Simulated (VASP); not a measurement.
## Si: single point with PBE

The system is Si.

```
CELL_PARAMETERS angstrom
3.81825 0.00000 0.00000
-1.90913 3.30670 0.00000
0.00000 0.00000 6.47461
ATOMIC_POSITIONS crystal
Si 0.33333 0.66667 0.04879
Si 0.66667 0.33333 0.54879
Si 0.33333 0.66667 0.45121
Si 0.66667 0.33333 0.95121
```

This isn't the form of Si at room conditions, which is diamond.

This cell differs from its parent crystal: atoms shifted along a free coordinate, c/a of the conventional cell at fixed volume 1.6957.

```
Program                : VASP 6.6.1
Task                   : single point
Functional             : PBE
Potentials or basis    : VASP PAW PBE potentials, release 64 (Si)
Cutoff                 : 520 eV
k mesh                 : 12 × 12 × 6
Occupations            : gaussian, width 0.05 eV
Spin                   : no spin polarisation
Dipole correction      : no
Further INCAR settings : ALGO = Normal; EDIFF = 1e-06; NBANDS = 16
```

| Property | Result |
| --- | --- |
| Pressure | 1.8 GPa |
| Largest force | 1.776 eV/Å |
| Band gap on the k mesh | zero (bands 8 and 9 overlap by 0.31 eV) |

Forces on the atoms (eV/Å):
```
Si   0.000  0.000  1.776
Si   0.000  0.000  1.776
Si   0.000  0.000 -1.776
Si   0.000  0.000 -1.776
```

Stress tensor (GPa, compression positive):
```
 6.07  0.00  0.00
 0.00  6.07  0.00
 0.00  0.00 -6.88
```

Levels at points of the mesh, in eV from the Fermi level:
```tsv
k point	band 5	band 6	band 7	band 8	band 9	band 10	band 11	band 12
(0.00, 0.00, 0.00)	-2.02	-0.90	-0.90	0.23	0.62	1.06	1.83	1.83
(0.50, 0.00, 0.00)	-4.49	-3.54	-2.77	-2.32	-0.08	1.64	3.10	3.33
(0.00, 0.00, 0.50)	-1.54	-1.54	-1.54	-1.54	1.31	1.31	2.53	2.53
(0.50, 0.00, 0.50)	-3.03	-3.03	-2.44	-2.44	0.56	0.56	0.90	0.90
```

Run time: 2.4 min on 1 thread of Intel Xeon 8259CL, with other jobs on the host, peak memory 0.22 GiB.

Caveat: semilocal functionals underestimate gaps, so a narrow gap can read as zero; forces of over 1 eV/Å act on the atoms, so gaps and moduli don't describe the material at rest.
